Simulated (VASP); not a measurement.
# SrCuSi (P-6m2) in VASP: notebook

Runs on SrCuSi. Level: PBEsol+D3(BJ). Tasks: single point.

Everything below comes from runs of VASP 6.6.1. Logs are shortened: lines on timing, memory, paths and dates and some standing lists are left out, and cuts for length are marked.

## (1) The cell of the first run

It takes space group P-6m2 (No. 187, hexagonal). Conventional cell: a = 4.090 Å, b = 4.090 Å, c = 4.668 Å, α = 90.00°, β = 90.00°, γ = 120.00°. Sr (site symmetry -6m2) has 6 Cu at 3.32 Å and 6 Si at 3.32 Å and 6 Sr at 4.09 Å within 4.4 Å. Within 3.1 Å of Si (site symmetry -6m2) lie 3 Cu at 2.36 Å. Cu (site symmetry -6m2) has 3 Si at 2.36 Å within 3.1 Å.

## (2) Single point, PBEsol+D3(BJ)

File INCAR:

```
SYSTEM = SrCuSi
  PREC = Accurate
  ENCUT = 600
  EDIFF = 1E-6
  ISMEAR = -1
  SIGMA = 0.1
  LREAL = .False.
  LASPH = .True.
  NELM = 120
  ALGO = Normal
  ISIF = 2
  LWAVE = .False.
  LCHARG = .False.
  GGA = PS
  IVDW = 12
  NBANDS = 20
  GGA_COMPAT = .False.
```

File KPOINTS:

```
regular mesh
0
Gamma
  5 5 4
  0 0 0
```

File POSCAR:

```
SrCuSi
1.0
    4.0896135700      0.0000000000      0.0000000000
   -2.0448067900      3.5417092400      0.0000000000
    0.0000000000      0.0000000000      4.6678624300
Sr Si Cu
1 1 1
Direct
    0.0000000000      0.0000000000      0.0000000000
    0.6666666667      0.3333333333      0.5000000000
    0.3333333333      0.6666666667      0.5000000000
```

Potentials or basis: VASP PAW PBE potentials, release 64 (Sr_sv, Si, Cu).

Command:

```bash
cat potpaw_PBE.64/Sr_sv/POTCAR potpaw_PBE.64/Si/POTCAR potpaw_PBE.64/Cu/POTCAR > POTCAR
mpirun -np 1 vasp_std > vasp.out
```

OUTCAR:

```text
SYSTEM = SrCuSi
   PREC = Accurate
   ENCUT = 600
   EDIFF = 1E-6
   ISMEAR = -1
   LREAL = .False.
   LASPH = .True.
   NELM = 120
   ISIF = 2
   GGA = PS
   IVDW = 12
 IVDW          = 12

 ion  position               nearest neighbor table
   1  0.000  0.000  0.000-   3 3.32   3 3.32   2 3.32   2 3.32   2 3.32   2 3.32   3 3.32   3 3.32
                             2 3.32   3 3.32   2 3.32   3 3.32
   2  0.667  0.333  0.500-   3 2.36   3 2.36   3 2.36   1 3.32   1 3.32   1 3.32   1 3.32   1 3.32
                             1 3.32
   3  0.333  0.667  0.500-   2 2.36   2 2.36   2 2.36   1 3.32   1 3.32   1 3.32   1 3.32   1 3.32
                             1 3.32

  LATTYP: Found a hexagonal cell.
 ALAT       =     4.0896135700
 C/A-ratio  =     1.1413944986

  Lattice vectors:

 A1 = (   4.0896135700,   0.0000000000,   0.0000000000)
 A2 = (  -2.0448067900,   3.5417092400,   0.0000000000)
 A3 = (   0.0000000000,   0.0000000000,   4.6678624300)

Analysis of symmetry for initial positions (statically):
=====================================================================
 Subroutine PRICEL returns:
 Original cell was already a primitive cell.

 Routine SETGRP: Setting up the symmetry group for a
 hexagonal supercell.

 Subroutine GETGRP returns: Found 12 space group operations
 (whereof 12 operations were pure point group operations)
 out of a pool of 24 trial point group operations.

The static configuration has the point symmetry D_3h.

Analysis of symmetry for dynamics (positions and initial velocities):
=====================================================================
 Subroutine PRICEL returns:
 Original cell was already a primitive cell.

 Routine SETGRP: Setting up the symmetry group for a
 hexagonal supercell.

 Subroutine GETGRP returns: Found 12 space group operations
 (whereof 12 operations were pure point group operations)
 out of a pool of 24 trial point group operations.

The dynamic configuration has the point symmetry D_3h.

 Subroutine INISYM returns: Found 12 space group operations
 (whereof 12 operations are pure point group operations),
 and found     1 'primitive' translations

----------------------------------------------------------------------------------------

                                     Primitive cell

  volume of cell :      67.6104

  direct lattice vectors                    reciprocal lattice vectors
     4.089613570  0.000000000  0.000000000     0.244521880  0.141174774  0.000000000
    -2.044806790  3.541709240  0.000000000     0.000000000  0.282349547  0.000000000
     0.000000000  0.000000000  4.667862430     0.000000000  0.000000000  0.214230821

  length of vectors
     4.089613570  4.089613570  4.667862430     0.282349547  0.282349547  0.214230821

  position of ions in fractional coordinates (direct lattice)
     0.000000000  0.000000000  0.000000000
     0.666666667  0.333333333  0.500000000
     0.333333333  0.666666667  0.500000000

  ion indices of the primitive-cell ions
   primitive index   ion index
                 1           1
                 2           2
                 3           3

----------------------------------------------------------------------------------------

 KPOINTS: regular mesh

Automatic generation of k-mesh.
 Grid dimensions read from file:
 generate k-points for:    5    5    4

 Generating k-lattice:

  Cartesian coordinates                     Fractional coordinates (reciprocal lattice)
     0.048904376  0.028234955  0.000000000     0.200000000 -0.000000000  0.000000000
     0.000000000  0.056469909  0.000000000     0.000000000  0.200000000  0.000000000
     0.000000000  0.000000000  0.053557705     0.000000000  0.000000000  0.250000000

  Length of vectors
     0.056469909  0.056469909  0.053557705

  Shift w.r.t. Gamma in fractional coordinates (k-lattice)
     0.000000000  0.000000000  0.000000000

 Subroutine IBZKPT returns following result:
 ===========================================

 Found     15 irreducible k-points:

 Following reciprocal coordinates:
            Coordinates               Weight
  0.000000  0.000000  0.000000      1.000000
  0.200000  0.000000  0.000000      6.000000
  0.400000  0.000000  0.000000      6.000000
  0.200000  0.200000  0.000000      6.000000
  0.400000  0.200000  0.000000      6.000000
  0.000000  0.000000  0.250000      2.000000
  0.200000  0.000000  0.250000     12.000000
  0.400000  0.000000  0.250000     12.000000
  0.200000  0.200000  0.250000     12.000000
  0.400000  0.200000  0.250000     12.000000
  0.000000  0.000000  0.500000      1.000000
  0.200000  0.000000  0.500000      6.000000
  0.400000  0.000000  0.500000      6.000000
  0.200000  0.200000  0.500000      6.000000
  0.400000  0.200000  0.500000      6.000000
   k-points           NKPTS =     15   k-points in BZ     NKDIM =     15   number of bands    NBANDS=     20
   number of dos      NEDOS =    301   number of ions     NIONS =      3
   total plane-waves  NPLWV =  51840
   dimension x,y,z NGX =    36 NGY =   36 NGZ =   40
   dimension x,y,z NGXF=    72 NGYF=   72 NGZF=   80
   ions per type =               1   1   1
   NGX,Y,Z   is equivalent  to a cutoff of  14.63, 14.63, 14.25 a.u.
   NGXF,Y,Z  is equivalent  to a cutoff of  29.27, 29.27, 28.49 a.u.
 SYSTEM =  SrCuSi
   PREC   = accura    normal or accurate (medium, high low for compatibility)
   ISTART =      0    job   : 0-new  1-cont  2-samecut
   ICHARG =      2    charge: 1-file 2-atom 10-const
   ISPIN  =      1    spin polarized calculation?
   LNONCOLLINEAR =      F non collinear calculations
   LSORBIT =      F    spin-orbit coupling
   LASPH  =      T    aspherical Exc in radial PAW
   ENCUT  =  600.0 eV  44.10 Ry    6.64 a.u.   8.17  8.17  9.32*2*pi/ulx,y,z
   NELM   =    120;   NELMIN=  2; NELMDL= -5     # of ELM steps
   EDIFF  = 0.1E-05   stopping-criterion for ELM
   LREAL  =      F    real-space projection
   EDIFFG = 0.1E-04   stopping-criterion for IOM
   NSW    =      0    number of steps for IOM
   IBRION =     -1    ionic relax: 0-MD 1-quasi-New 2-CG
   NFREE  =      0    steps in history (QN), initial steepest desc. (CG)
   ISIF   =      2    stress and relaxation
   ISYM   =      2    0-nonsym 1-usesym 2-fastsym
   POTIM  = 0.5000    time-step for ionic-motion
   TEBEG  =    0.0;   TEEND  =   0.0 temperature during run
   PSTRESS=    0.0 pullay stress
   NELECT =      25.0000    total number of electrons
   NUPDOWN=      -1.0000    fix difference up-down
   EMIN   =  10.00;   EMAX   =-10.00  energy-range for DOS
   EFERMI =   0.00;   METHOD = LEGACY
   ISMEAR =    -1;   SIGMA  =   0.10  broadening in eV -4-tet -1-fermi 0-gaus
   EFERMI_NEDOS =   21; number of points for ismear=-14 and -15
   IALGO  =     38    algorithm
   IMIX   =      4    mixing-type and parameters
     AMIX     =   0.40;   BMIX     =  1.00
     AMIX_MAG =   1.60;   BMIX_MAG =  1.00
  volume/ion in A,a.u.               =      22.54       152.09
  Fermi-wavevector in a.u.,A,eV,Ry     =   1.175034  2.220492 18.785630  1.380705
  Thomas-Fermi vector in A             =   2.311421
   LORBIT       =      0    0 simple, 1 ext, 2 COOP (PROOUT), +10 PAW based schemes
   GGA     = PS    functional components
   LHFCALC =     F    Hartree Fock is set to
   AEXX    =    0.0000 exact exchange contribution
   IVDW    =    12    specifies the selected vdW correction
   LEPSILON=     F    determine dielectric tensor
   LRPA    =     F    only Hartree local field effects (RPA)
 non-spin polarized calculation
  energy-cutoff  :      600.00
  volume of cell :       67.61
 maximum number of plane-waves:      2281
 NGX is ok and might be reduce to    36
   NGX = 17   NGY = 17   NGZ = 19

 number of electron      25.0000012 magnetization

 Free energy of the ion-electron system (eV)
  ---------------------------------------------------
  ext. energy  EPLUGINS =         0.00000000
  ---------------------------------------------------
  free energy    TOTEN  =       -12.97377564 eV

  energy without entropy =      -12.92180742  energy(sigma->0) =      -12.94779153

 E-fermi :   4.0178     XC(G=0):  -9.8379

 val. band max:        3.9009044037   @ k =   0.4000   0.0000   0.2500
 cond. band min:       4.2007623509   @ k =   0.4000   0.0000   0.0000
 fundamental gap:      0.2998579473
 Fermi energy:         4.0178042997

 k-point     1 :       0.0000    0.0000    0.0000
  band No.  band energies     occupation
      1     -30.7546      2.00000
      2     -12.7772      2.00000
      3     -12.7447      2.00000
      4     -12.7447      2.00000
      5      -4.6092      2.00000
      6       0.4636      2.00000
[... 12 lines left out ...]
     19       9.2270      0.00000
     20      10.1001      0.00000

 k-point     2 :       0.2000    0.0000    0.0000
  band No.  band energies     occupation
      1     -30.7480      2.00000
      2     -12.8478      2.00000
      3     -12.7669      2.00000
      4     -12.7603      2.00000
      5      -4.1655      2.00000
      6       0.3037      2.00000
[... 12 lines left out ...]
     19       9.1891      0.00000
     20      10.6261      0.00000

 k-point     3 :       0.4000    0.0000    0.0000
  band No.  band energies     occupation
      1     -30.7372      2.00000
      2     -13.0069      2.00000
      3     -12.8024      2.00000
      4     -12.7327      2.00000
      5      -3.1583      2.00000
      6      -0.1371      2.00000
[... 12 lines left out ...]
     19      10.0979      0.00000
     20      11.6448      0.00000

 k-point     4 :       0.2000    0.2000    0.0000
  band No.  band energies     occupation
      1     -30.7393      2.00000
      2     -12.9509      2.00000
      3     -12.8232      2.00000
      4     -12.7380      2.00000
      5      -3.4223      2.00000
      6       0.0865      2.00000
[... 222 lines left out ...]
 k-point    14 :       0.2000    0.2000    0.5000
  band No.  band energies     occupation
      1     -30.7375      2.00000
      2     -12.9337      2.00000
      3     -12.8156      2.00000
      4     -12.8124      2.00000
      5      -3.2261      2.00000
      6       0.2905      2.00000
[... 12 lines left out ...]
     19      11.0585      0.00000
     20      11.1902      0.00000

 k-point    15 :       0.4000    0.2000    0.5000
  band No.  band energies     occupation
      1     -30.7322      2.00000
      2     -12.9792      2.00000
      3     -12.8626      2.00000
      4     -12.7883      2.00000
      5      -2.8375      2.00000
      6       0.1548      2.00000
[... 12 lines left out ...]
     19      10.6378      0.00000
     20      11.3513      0.00000

------------------------ aborting loop because EDIFF is reached ----------------------------------------

 Edisp (eV)   -1.03876

 E8    (eV) :    -0.7249

  FORCE on cell =-STRESS in cart. coord.  units (eV):
  Direction    XX          YY          ZZ          XY          YZ          ZX
  --------------------------------------------------------------------------------------
  -------------------------------------------------------------------------------------
  Total      -1.44695    -1.44695    -1.85759     0.00000     0.00000     0.00000
  in kB     -34.28874   -34.28874   -44.01975     0.00000     0.00000     0.00000
  external pressure =      -37.53 kB  Pullay stress =        0.00 kB

 VOLUME and BASIS-vectors are now :
 -----------------------------------------------------------------------------
  energy-cutoff  :      600.00
  volume of cell :       67.61
      direct lattice vectors                 reciprocal lattice vectors
     4.089613570  0.000000000  0.000000000     0.244521880  0.141174774  0.000000000
    -2.044806790  3.541709240  0.000000000     0.000000000  0.282349547  0.000000000
     0.000000000  0.000000000  4.667862430     0.000000000  0.000000000  0.214230821

 POSITION                                       TOTAL-FORCE (eV/Angst)
 -----------------------------------------------------------------------------------
      0.00000      0.00000      0.00000         0.000000      0.000000      0.000000
      2.04481      1.18057      2.33393         0.000000     -0.000000      0.000000
     -0.00000      2.36114      2.33393        -0.000000      0.000000      0.000000
 -----------------------------------------------------------------------------------
    total drift:                                0.000001     -0.000001     -0.000000

  FREE ENERGIE OF THE ION-ELECTRON SYSTEM (eV)
  ---------------------------------------------------
  free  energy   TOTEN  =       -14.0125329764 eV

  energy  without entropy=      -13.9605647503  energy(sigma->0) =      -13.98654886
```

Wall time 66 s (1 thread of Intel Xeon 8259CL, shared host); peak memory 0.24 GiB.

Results:

| Quantity | Value |
| --- | --- |
| Free energy | -14.0125 eV |
| Pressure | -3.8 GPa |
| Dispersion energy per atom | -0.346 eV |

Stress tensor (GPa, compression positive):
```
-3.43  0.00  0.00
 0.00 -3.43  0.00
 0.00  0.00 -4.40
```

Levels at points of the mesh, in eV from the Fermi level:
```csv
k point,band 9,band 10,band 11,band 12,band 13,band 14,band 15,band 16
"(0.00, 0.00, 0.00)",-2.82,-2.82,-0.49,0.93,1.28,1.28,3.37,5.19
"(0.00, 0.00, 0.50)",-2.85,-2.85,-2.70,2.17,2.17,3.44,3.44,3.55
```

Caveat: three body term missing; the PAW data sets were made with another functional, which shifts forces and pressure a little; pairwise dispersion overbinds metals, which lowers pressure and volume.

## (3) Single point, PBEsol+D3(BJ)

File INCAR:

```
ALGO = Normal ; EDIFF = 1E-6
ENCUT = 600 ; GGA = PS
GGA_COMPAT = False ; ISIF = 2
ISMEAR = -1 ; IVDW = 12
LASPH = True ; LCHARG = False
LREAL = False ; LWAVE = False
NBANDS = 20 ; NELM = 120
PREC = Accurate ; SIGMA = 0.1
```

File KPOINTS:

```
k-points
0
Gamma
  6 6 5
```

POSCAR is that of step 2.

Potentials or basis: VASP PAW PBE potentials, release 64 (Sr_sv, Si, Cu).

Command:

```bash
cat potpaw_PBE.64/Sr_sv/POTCAR potpaw_PBE.64/Si/POTCAR potpaw_PBE.64/Cu/POTCAR > POTCAR
mpirun -np 1 vasp_std > vasp.out
```

It took 81 s on 1 thread of Intel Xeon 8259CL, shared host; peak memory 0.25 GiB.

Results (log left out):

| Quantity | Value |
| --- | --- |
| Free energy | -13.9624 eV |
| Pressure | -3.9 GPa |
| Dispersion energy per atom | -0.346 eV |

Stress tensor (GPa, compression positive):
```
-3.70  0.00  0.00
 0.00 -3.70  0.00
 0.00  0.00 -4.24
```

Levels at points of the mesh, in eV from the Fermi level:
| k point | band 8 | band 9 | band 10 | band 11 | band 12 | band 13 | band 14 | band 15 | band 16 | band 17 |
| --- | --- | --- | --- | --- | --- | --- | --- | --- | --- | --- |
| (0.00, 0.00, 0.00) | -3.14 | -2.87 | -2.87 | -0.52 | 0.92 | 1.25 | 1.25 | 3.34 | 5.16 | 5.16 |
| (0.50, 0.00, 0.00) | -3.17 | -2.97 | -2.95 | -2.88 | -0.16 | 0.02 | 1.23 | 3.54 | 4.27 | 4.51 |

Caveat: three body term missing; the PAW data sets were made with another functional, which shifts forces and pressure a little; pairwise dispersion overbinds metals, which lowers pressure and volume.

## (4) Single point, PBEsol+D3(BJ)

File INCAR:

```
ALGO = Normal ; EDIFF = 1E-6
ENCUT = 600 ; GGA = PS
GGA_COMPAT = F ; ISIF = 2
ISMEAR = -1 ; IVDW = 12
LASPH = T ; LCHARG = F
LREAL = F ; LWAVE = F
NBANDS = 20 ; NELM = 120
PREC = Accurate ; SIGMA = 0.1
```

File KPOINTS:

```
k-points
0
Gamma
  8 8 6
```

POSCAR is that of step 3.

Command:

```bash
cat potpaw_PBE.64/Sr_sv/POTCAR potpaw_PBE.64/Si/POTCAR potpaw_PBE.64/Cu/POTCAR > POTCAR
mpirun -np 1 vasp_std > vasp.out
```

Wall time 2.4 min (1 thread of Intel Xeon 8259CL, shared host); peak memory 0.28 GiB.

Results (log left out):

* Free energy: -14.0016 eV
* Pressure: -4.0 GPa
* Dispersion energy per atom: -0.346 eV

Stress tensor (GPa, compression positive):
```
-4.11  0.00  0.00
 0.00 -4.11  0.00
 0.00  0.00 -3.73
```

Levels at points of the mesh, in eV from the Fermi level:
| k point | band 10 | band 11 | band 12 | band 13 | band 14 | band 15 |
| --- | --- | --- | --- | --- | --- | --- |
| (0.00, 0.00, 0.00) | -2.93 | -0.56 | 0.87 | 1.20 | 1.20 | 3.29 |
| (0.50, 0.00, 0.00) | -3.01 | -2.94 | -0.21 | -0.03 | 1.17 | 3.49 |
| (0.00, 0.00, 0.50) | -2.96 | -2.80 | 2.07 | 2.07 | 3.36 | 3.36 |
| (0.50, 0.00, 0.50) | -2.96 | -2.75 | -0.64 | -0.62 | 0.20 | 3.76 |

Caveat: three body term missing; the PAW data sets were made with another functional, which shifts forces and pressure a little; pairwise dispersion overbinds metals, which lowers pressure and volume.

## (5) Overview

```csv
k mesh,gap on the mesh (eV),pressure (GPa)
5 × 5 × 4,none,-3.8
6 × 6 × 5,none,-3.9
8 × 8 × 6,none,-4.0
```

Alike in all rows: task single point; level PBEsol+D3(BJ); potentials or basis VASP PAW PBE potentials, release 64 (Sr_sv, Si, Cu); no spin polarisation; cell as given; cutoff (eV) 600; smearing fermi-dirac 0.1 eV.

Every run on the cell as given and a fine mesh finds a metal.

Caveats: three body term missing; the PAW data sets were made with another functional, which shifts forces and pressure a little; pairwise dispersion overbinds metals, which lowers pressure and volume.

Total energies depend on the potentials used, so only differences within one code and one set of settings carry meaning.
